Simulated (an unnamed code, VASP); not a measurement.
# Cross-check of KAsF6 between VASP and the unnamed code

Aim: how closely do two programs agree when they are given the same cell, functional and k mesh? The cell is taken from a series of runs on this material, whose earlier steps may have relaxed, scaled, displaced or heated it; both programs get it as it stands.

Method: plane waves, with VASP 6.6.1 beside it; HSE06 with D3(BJ), in the unnamed code.

### 1. The structure

Symmetry: R-3, No. 148, trigonal system. Conventional cell: a = 7.467 Å, b = 7.467 Å, c = 7.234 Å, α = 90.00°, β = 90.00°, γ = 120.00°. Nearest to K lie 12 F at 2.91 to 2.95 Å. Nearest to As lie 6 F at 1.75 Å. Nearest to F lie 1 As at 1.75 Å and 2 K at 2.91 to 2.95 Å. Farther neighbours and most contacts between anions are not listed.

Coordinates:

```cif
data_structure
_symmetry_space_group_name_H-M 'R-3:H'
_symmetry_Int_Tables_number 148
_cell_length_a 7.4673
_cell_length_b 7.4673
_cell_length_c 7.2335
_cell_angle_alpha 90.000
_cell_angle_beta 90.000
_cell_angle_gamma 120.000
_cell_volume 349.31
loop_
_atom_site_label
_atom_site_type_symbol
_atom_site_symmetry_multiplicity
_atom_site_Wyckoff_symbol
_atom_site_fract_x
_atom_site_fract_y
_atom_site_fract_z
_atom_site_occupancy
K1 K 3 b 0.00000 0.00000 0.50000 1
As1 As 3 a 0.00000 0.00000 0.00000 1
F1 F 18 f 0.79920 0.55115 0.47530 1
```

### 2. The unnamed code: single point, HSE06 with D3(BJ)

Unnamed-code runs on PAW files that the input asks for by source.

With cell and atoms fixed, the geometry can't cause a difference; cores, projectors, grids and the points listed under the comparison can.

File input.yaml:

```yaml
crystal:
  lattice:
    - [3.7336711151, 2.1556360234, 2.4111718544]
    - [-3.7336711151, 2.1556360234, 2.4111718544]
    - [0.0, -4.3112720468, 2.4111718544]
  atoms:
    - { symbol: K, position: [0.5, 0.5, 0.5] }
    - { symbol: As, position: [0.0, 0.0, 0.0] }
    - { symbol: F, position: [0.27450225, 0.2272556218, 0.9241493979] }
    - { symbol: F, position: [0.9241493979, 0.27450225, 0.2272556218] }
    - { symbol: F, position: [0.2272556218, 0.9241493979, 0.27450225] }
    - { symbol: F, position: [0.72549775, 0.7727443782, 0.0758506021] }
    - { symbol: F, position: [0.0758506021, 0.72549775, 0.7727443782] }
    - { symbol: F, position: [0.7727443782, 0.0758506021, 0.72549775] }
kpoints:
  mp_grid: { grid: [4, 4, 4] }
hamiltonian:
  xc: hse06
  pseudopotentials: { kind: paw, source: dft }
  dispersion: d3bj
scf:
  occupations: { method: fixed }
  n_extra_bands: 6
  lower_state_search: "off"
  convergence: { dr2_threshold: 1.0e-09 }
output:
  eigenvalues: true
```

Started as:

```console
$ dft run input.yaml --threads 16 --pin off --max-ram 64512MiB --backend cuda --events-out ev --progress --plain --runs-dir out --devices 1 --max-vram 78GiB
```

Numbers of over 12 decimals in the logs are rounded to 6 here.

What it wrote:

```text
scf.n_extra_bands = 6 over 33 filled bands (N_el = 66.0): the run solves 39 bands
GPUs: using 1 of 1 available (devices: 1).
Engine: dft, aarch64-unknown-linux-gnu
Pseudopotentials: kind: paw
Pseudopotential: K, paw, valence charge 9, recommended cutoff 390 eV (normal), K.paw
Pseudopotential: As, paw, valence charge 15, recommended cutoff 550 eV (normal), As.paw
Pseudopotential: F, paw, valence charge 7, recommended cutoff 1050 eV (normal), F.paw
Functional definition: HSE06
  parameter a = 0.25
  parameter omega = 0.11/bohr
  exchange = pbe_x - a*pbe_x_sr(omega) + a*exact_x_sr(omega)
  correlation = pbe_c
davidson cushion auto → on  (no smearing: the cushion is to keep the highest requested band from converging to the state above it; pin scf.eigensolver.cushion to override)
[...]
Crystal: 8 atoms, lattice volume = 116.437 Å³
Basis set: ecut = 1050 eV, 8941 PW (Γ)
Bands: 39, of which v1, the nominal top of the filled ones, is band 33 counted from 1 (32 counted from 0)
Symmetry: 6 space group operations
Space group: R-3 (ITA 148), of the structure as read, at distance tolerance 4.9e-5 Å
k-points: 14 of 64
Non-local potential: K, projectors of the file, l = 0: 2, l = 1: 2, l = 2: 2, l = 3: 1
Non-local potential: As, projectors of the file, l = 0: 2, l = 1: 2, l = 2: 3, l = 3: 1
Non-local potential: F, projectors of the file, l = 0: 2, l = 1: 2, l = 2: 1
PAW form: soft (Blöchl's): semilocal exchange-correlation on the pseudo side does not see the compensation charge
PAW frozen core: K, regenerated for the run's functional, and the local potential with it (the file was generated under x = pbe(κ = 0.804, μ = 0.219515), c = pbe(β = 0.066725))
PAW frozen core: As, regenerated for the run's functional, and the local potential with it (the file was generated under x = pbe(κ = 0.804, μ = 0.219515), c = pbe(β = 0.066725))
PAW frozen core: F, regenerated for the run's functional, and the local potential with it (the file was generated under x = pbe(κ = 0.804, μ = 0.219515), c = pbe(β = 0.066725))
PAW one-centre angular grid: K, 194 points (default); XC on 64 Gauss nodes
PAW one-centre angular grid: As, 590 points (default); XC on 64 Gauss nodes
PAW one-centre angular grid: F, 110 points (default); XC on 64 Gauss nodes
Initial density: superposition of atomic densities (chi_scale 0.1, normalization cell, long waves kept (reshape's long-wave potential 0.02 eV rms))
Initial wavefunctions: pseudopotential atomic-orbital guess
[...]
Functional: x = pbe(κ = 0.804, μ = 0.219515), c = pbe(β = 0.066725), warm-up for x = pbe(κ = 0.804, μ = 0.219515) + 0.25 (exact − pbe) at short range (hse, ω = 0.207870 Å⁻¹), c = pbe(β = 0.066725); HSE06 as pw.x's `hse` composes it (authors' and Libxc's form: `xc: wpbeh`)
SCF iter   1: F=—  HF=-11250.979789 eV  |F-HF|=—  |Δ(HF+E_count)|=         —  Δρ=8.76e-2  dr2=6.74e0  ethr=1.00e-1  ⟨swp⟩=6.7  Hψ=1869  notcnv=0
preconditioner: auto → none  [insulator: Δε(μ)=4.574 eV  Ē_g=15.606 eV  n_scr=24 (ndim 8)  ℏωp=25.3 eV  f_vac=0.119]
SCF iter   2: F=—  HF=-11247.879704 eV  |F-HF|=—  |Δ(HF+E_count)|=    3.10e0  Δρ=3.59e-2  dr2=7.57e-1  ethr=1.02e-2  ⟨swp⟩=4.7  Hψ=1428  notcnv=0  defer=4
[...]
SCF iter   5: F=-11247.615504 eV  HF=-11247.615571 eV  |F-HF|=6.62e-5  |Δ(HF+E_count)|=   1.74e-3  Δρ=7.58e-4  dr2=3.62e-4  ethr=5.39e-7  ⟨swp⟩=3.1  Hψ=2707  notcnv=0
SCF 1 stopped early in 5 iterations: F = -11247.615504 eV  dr2 = 3.62e-4
  greatest PAW one-centre occupation: 0.997 electrons in one spin orbital (limit 2), on the As atom at site 1 (counted from 0), in its partial waves of l = 2
[...]
Exchange kernel: α = 0.2500, screened, ω = 0.2079 Å⁻¹, Wigner–Seitz truncation, v(0) = 1045.1018 eV·Å³, q-mesh 4×4×4, nearest image of the exchange supercell L = 19.76 Å, pair-density grid 36×36×36, without the augmentation charges, whose exchange is taken in its separable form by FFT convolution over the k-point mesh (sized by the pseudopotential files, 54×54×54 at the most), smooth part of the exact exchange by density-matrix convolution in up to 21.53 GiB of GPU memory as planned if the GPU has room (build and FFT work areas not counted)
Frozen-core exchange: fock
SCF iter   1: F=—  HF=-11248.592277 eV  |F-HF|=—  |Δ(HF+E_count)|=         —  Δρ=1.03e-2  dr2=8.60e-2  ethr=5.48e-6  ⟨swp⟩=7.4  Hψ=2618  notcnv=0
preconditioner: auto → none  [insulator: Δε(μ)=7.879 eV  Ē_g=21.208 eV  n_scr=24 (ndim 8)  ℏωp=25.8 eV  f_vac=0.212]
SCF iter   2: F=—  HF=-11248.562771 eV  |F-HF|=—  |Δ(HF+E_count)|=   2.95e-2  Δρ=4.20e-3  dr2=8.44e-3  ethr=5.48e-6  ⟨swp⟩=4.1  Hψ=1781  notcnv=0
[...]
SCF iter   4: F=-11248.581695 eV  HF=-11248.581696 eV  |F-HF|=1.05e-6  |Δ(HF+E_count)|=   5.14e-4  Δρ=1.17e-4  dr2=1.61e-5  ethr=1.83e-6  ⟨swp⟩=3.1  Hψ=1398  notcnv=0
SCF 2 stopped early in 4 iterations: F = -11248.581695 eV  dr2 = 1.61e-5
hybrid outer 1: dexx = +2.400e-2 eV, tail = 7.38e-5 eV
[...]
Exchange kernel: α = 0.2500, screened, ω = 0.2079 Å⁻¹, Wigner–Seitz truncation, v(0) = 1045.1018 eV·Å³, q-mesh 4×4×4, nearest image of the exchange supercell L = 19.76 Å, pair-density grid 36×36×36, without the augmentation charges, whose exchange is taken in its separable form by FFT convolution over the k-point mesh (sized by the pseudopotential files, 54×54×54 at the most), smooth part of the exact exchange by density-matrix convolution in up to 21.53 GiB of GPU memory as planned if the GPU has room (build and FFT work areas not counted)
Frozen-core exchange: fock
SCF iter   1: F=—  HF=-11248.581785 eV  |F-HF|=—  |Δ(HF+E_count)|=         —  Δρ=8.20e-5  dr2=2.47e-6  ethr=5.59e-7  ⟨swp⟩=4.0  Hψ=1329  notcnv=0
[...]
iter 2 solved again at ethr=1.96e-10 eV; its pass at ethr=3.21e-9 eV (dr2=1.29e-7 eV) is discarded
SCF iter   2: F=—  HF=-11248.581785 eV  |F-HF|=—  |Δ(HF+E_count)|=   1.13e-7  Δρ=2.36e-5  dr2=3.24e-7  ethr=1.96e-10  ⟨swp⟩=2.6  Hψ=2954  notcnv=0
SCF iter   3: F=—  HF=-11248.581787 eV  |F-HF|=—  |Δ(HF+E_count)|=   2.18e-6  Δρ=1.58e-5  dr2=7.83e-8  ethr=1.96e-10  ⟨swp⟩=6.0  Hψ=1919  notcnv=0
SCF iter   4: F=—  HF=-11248.581787 eV  |F-HF|=—  |Δ(HF+E_count)|=   2.11e-8  Δρ=3.06e-6  dr2=6.22e-9  ethr=1.14e-10  ⟨swp⟩=3.0  Hψ=1480  notcnv=0
SCF iter   5: F=—  HF=-11248.581787 eV  |F-HF|=—  |Δ(HF+E_count)|=   3.58e-8  Δρ=2.14e-6  dr2=1.06e-9  ethr=4.55e-12  ⟨swp⟩=6.8  Hψ=1881  notcnv=0  defer=14
SCF iter   6: F=-11248.581787 eV  HF=-11248.581787 eV  |F-HF|=4.18e-11  |Δ(HF+E_count)|=  4.67e-10  Δρ=4.88e-7  dr2=1.30e-10  ethr=1.50e-12  ⟨swp⟩=3.0  Hψ=1243  notcnv=0
SCF 3 converged in 6 iterations: F = -11248.581787 eV  dr2 = 1.30e-10
hybrid outer 2: dexx = +2.684e-6 eV, tail = 1.27e-8 eV, Δε = 2.35e-3 eV (about 3.88e-5 eV left of the loop's levels)
the search or the solves at the SCF's close seem to have found levels that the self-consistency loop had missed (the run counts 2). By its estimate they hold under 1e-12 electrons; where the run keeps them, the occupations were computed again with them
hybrid SCF converged: 2 outer / 10 inner (+5 warm-up), last move |dexx| = 2.68e-6 eV, tail = 1.27e-8 eV
Stability not checked: this state was not tested for a lower state beside it, because the functional holds exact exchange (a hybrid, or Hartree-Fock), whose exchange loop this test does not read (fock_operator; see scf.lower_state_search)
Free energy (F): -11248.581787 eV
Frozen-core exchange: fock
Harris-Foulkes:  -11248.581787 eV  (|F-HF|=4.18e-11)
Internal energy: -11248.581787 eV  (E = F + TS)
E sigma→0 (E₀):  -11248.581787 eV
Fermi energy:    -1.328589 eV
--- Per-component energies (eV) ---
  E_band       = -916.740059
  E_kinetic    = 2379.083358
  E_local      = -9557.212374  (includes V_loc(G=0)·N_el)
  E_nonlocal   = 1157.239527
  E_hartree    = 3202.413631
  E_xc         = -720.749566
  E_vxc        = -851.157500  (∫ρ·V_xc dr)
  E_exx        = -245.424522  (= α·E_x^exact, valence–valence)
  E_paw        = -3589.126187  (= ΣΔE_a)
  E_vpaw       = 41.328518  (= ΣTr[D̂ρ^β])
  E_aug_tail   = 0.000484  (compensation charges beyond the density's cutoff)
  E_ewald      = -3872.817497
  E_disp       = -0.904472  (pairwise vdW)
  E_core_change = -1.084169  (= ΣΔE_core)
  E_smearing   = -0.000000  (= −TS)
  E_closure    = 0.000000  (closes the sum)
  Σ components = -11248.581787   (vs F -11248.581787, Δ=0.00e0)
--- Band table (eV; the first three rows and the last of 14) ---
  k-point 0: bands = [... 29 lower, -1.9489, -1.7756, -1.7756, -1.3286, 6.4702, 11.1042, 13.1821, 13.1821, ... 2 higher]
  k-point 1: bands = [... 29 lower, -1.9556, -1.7559, -1.6750, -1.3982, 6.8866, 11.0535, 12.4234, 12.6679, ... 2 higher]
  k-point 2: bands = [... 29 lower, -1.9617, -1.7506, -1.5984, -1.4783, 7.3548, 10.8497, 12.0627, 12.7738, ... 2 higher]
  k-point 13: bands = [... 29 lower, -1.9341, -1.8181, -1.5851, -1.5851, 7.4903, 12.2567, 12.5517, 12.5517, ... 2 higher]
```

The job ended after 6.2 s (1 × NVIDIA GB200 (shared by up to 2 runs) with 16 threads of Arm Neoverse V2, shared host; peak memory 2.1 GiB).

The column dr2 measures how far the density is from self-consistency, as an energy; F and HF (Harris–Foulkes) agree once it is small.

### 3. VASP: single point, HSE06 with D3(BJ)

The same cell, functional and mesh now go to VASP, with its own data sets.

Lines of VASP's logs that name or quote its potential files are left out.

The run reads the wave functions of an earlier VASP run, which isn't shown here.

File INCAR:

```
SYSTEM = KAsF6
PREC = Accurate
ENCUT = 520
EDIFF = 1E-06
NELM = 100
ISMEAR = 0
SIGMA = 0.01
LREAL = .FALSE.
ALGO = Normal
LHFCALC = .TRUE.
AEXX = 0.25
GGA = PE
HFSCREEN = 0.208
IVDW = 12
VDW_S6 = 1
VDW_S8 = 2.31
VDW_A1 = 0.383
VDW_A2 = 5.685
LASPH = .TRUE.
NBANDS = 36
PRECFOCK = Fast
LORBIT = 11
LWAVE = .FALSE.
LCHARG = .FALSE.
KPAR = 8
ISIF = 2
```

File POSCAR:

```
KAsF6
1.0
    3.7336711151      2.1556360234      2.4111718544
   -3.7336711151      2.1556360234      2.4111718544
    0.0000000000     -4.3112720468      2.4111718544
K As F
1 1 6
Direct
    0.5000000000      0.5000000000      0.5000000000
    0.0000000000      0.0000000000      0.0000000000
    0.2745022500      0.2272556218      0.9241493979
    0.9241493979      0.2745022500      0.2272556218
    0.2272556218      0.9241493979      0.2745022500
    0.7254977500      0.7727443782      0.0758506021
    0.0758506021      0.7254977500      0.7727443782
    0.7727443782      0.0758506021      0.7254977500
```

File KPOINTS:

```
Automatic mesh
0
Gamma
4 4 4
0 0 0
```

PAW data sets: K_sv, As and F (PBE family, release 64).

Started as:

```console
$ mpirun -np 8 vasp_std
```

What it wrote:

```text
[banner, memory and clock lines left out]
running    8 mpi-ranks, on    1 nodes
 distrk:  each k-point on    1 cores,    8 groups
 distr:  one band on    1 cores,    1 groups

 POSCAR found type information on POSCAR K AsF
 POSCAR found :  3 types and       8 ions
|                                                                             |
|           W    W    AA    RRRRR   N    N  II  N    N   GGGG   !!!           |
|           W    W   A  A   R    R  NN   N  II  NN   N  G    G  !!!           |
|           W    W  A    A  R    R  N N  N  II  N N  N  G       !!!           |
|           W WW W  AAAAAA  RRRRR   N  N N  II  N  N N  G  GGG   !            |
|           WW  WW  A    A  R   R   N   NN  II  N   NN  G    G                |
|           W    W  A    A  R    R  N    N  II  N    N   GGGG   !!!           |
|                                                                             |
|     For optimal performance we recommend to set                             |
|       NCORE = 2 up to number-of-cores-per-socket                            |
|     NCORE specifies how many cores store one orbital (NPAR=cpu/NCORE).      |
|     This setting can greatly improve the performance of VASP for DFT.       |
|     The default, NCORE=1 might be grossly inefficient on modern             |
|     multi-core architectures or massively parallel machines. Do your        |
|     Unfortunately you need to use the default for GW and RPA                |
|     calculations (for HF NCORE is supported but not extensively tested      |
|     yet).                                                                   |
|                                                                             |

 LDA part: xc-table for (Slater+PW92), standard interpolation
 found WAVECAR, reading the header
 POSCAR, INCAR and KPOINTS ok, starting setup
 FFT: planning ... GRIDC
 FFT: planning ... GRID_SOFT
 FFT: planning ... GRID
 reading WAVECAR
 the WAVECAR file was read successfully
 initial charge from wavefunction
 entering main loop
       N       E                     dE             d eps       ncg     rms          rms(c)
DAV:   1    -0.464629604685E+02   -0.46463E+02   -0.12150E+00  1220   0.905E+00    0.273E+00
DAV:   2    -0.464667672242E+02   -0.38068E-02   -0.12704E-01  1232   0.202E+00    0.217E+00
DAV:   3    -0.464615442599E+02    0.52230E-02   -0.17064E-02  1212   0.717E-01    0.127E+00
DAV:   4    -0.464610485206E+02    0.49574E-03   -0.22353E-03  1232   0.240E-01    0.666E-01
DAV:   5    -0.464606524819E+02    0.39604E-03   -0.31688E-04  1296   0.129E-01    0.366E-01
DAV:   6    -0.464605338684E+02    0.11861E-03   -0.85503E-05  1280   0.713E-02    0.208E-01
DAV:   7    -0.464604945833E+02    0.39285E-04   -0.14495E-05  1328   0.305E-02    0.119E-01
DAV:   8    -0.464604816876E+02    0.12896E-04   -0.62605E-06  1288   0.174E-02    0.674E-02
DAV:   9    -0.464604780902E+02    0.35974E-05   -0.21197E-06  1048   0.107E-02    0.385E-02
DAV:  10    -0.464604772538E+02    0.83642E-06   -0.88951E-07   912   0.748E-03
   1 F= -.47364769E+02 E0= -.47364769E+02  d E =-.647685E-12
```

(Part 1 of 2 ends here.)

[Lines on the potential files, build, host, timing and source positions are cut from VASP's logs without a mark.]

[Logs are printed without paths, hosts, clocks, repeated set-up lines and the standing remarks that a program may print on its own settings, such as how far it seeks lower states.]

[Hosts, paths, dates, database ids (printed as entryN), source tags and the programs' standing remarks are cut or masked in the printed files.]

[VASP runs that did not converge can be left out without a line of their own.]
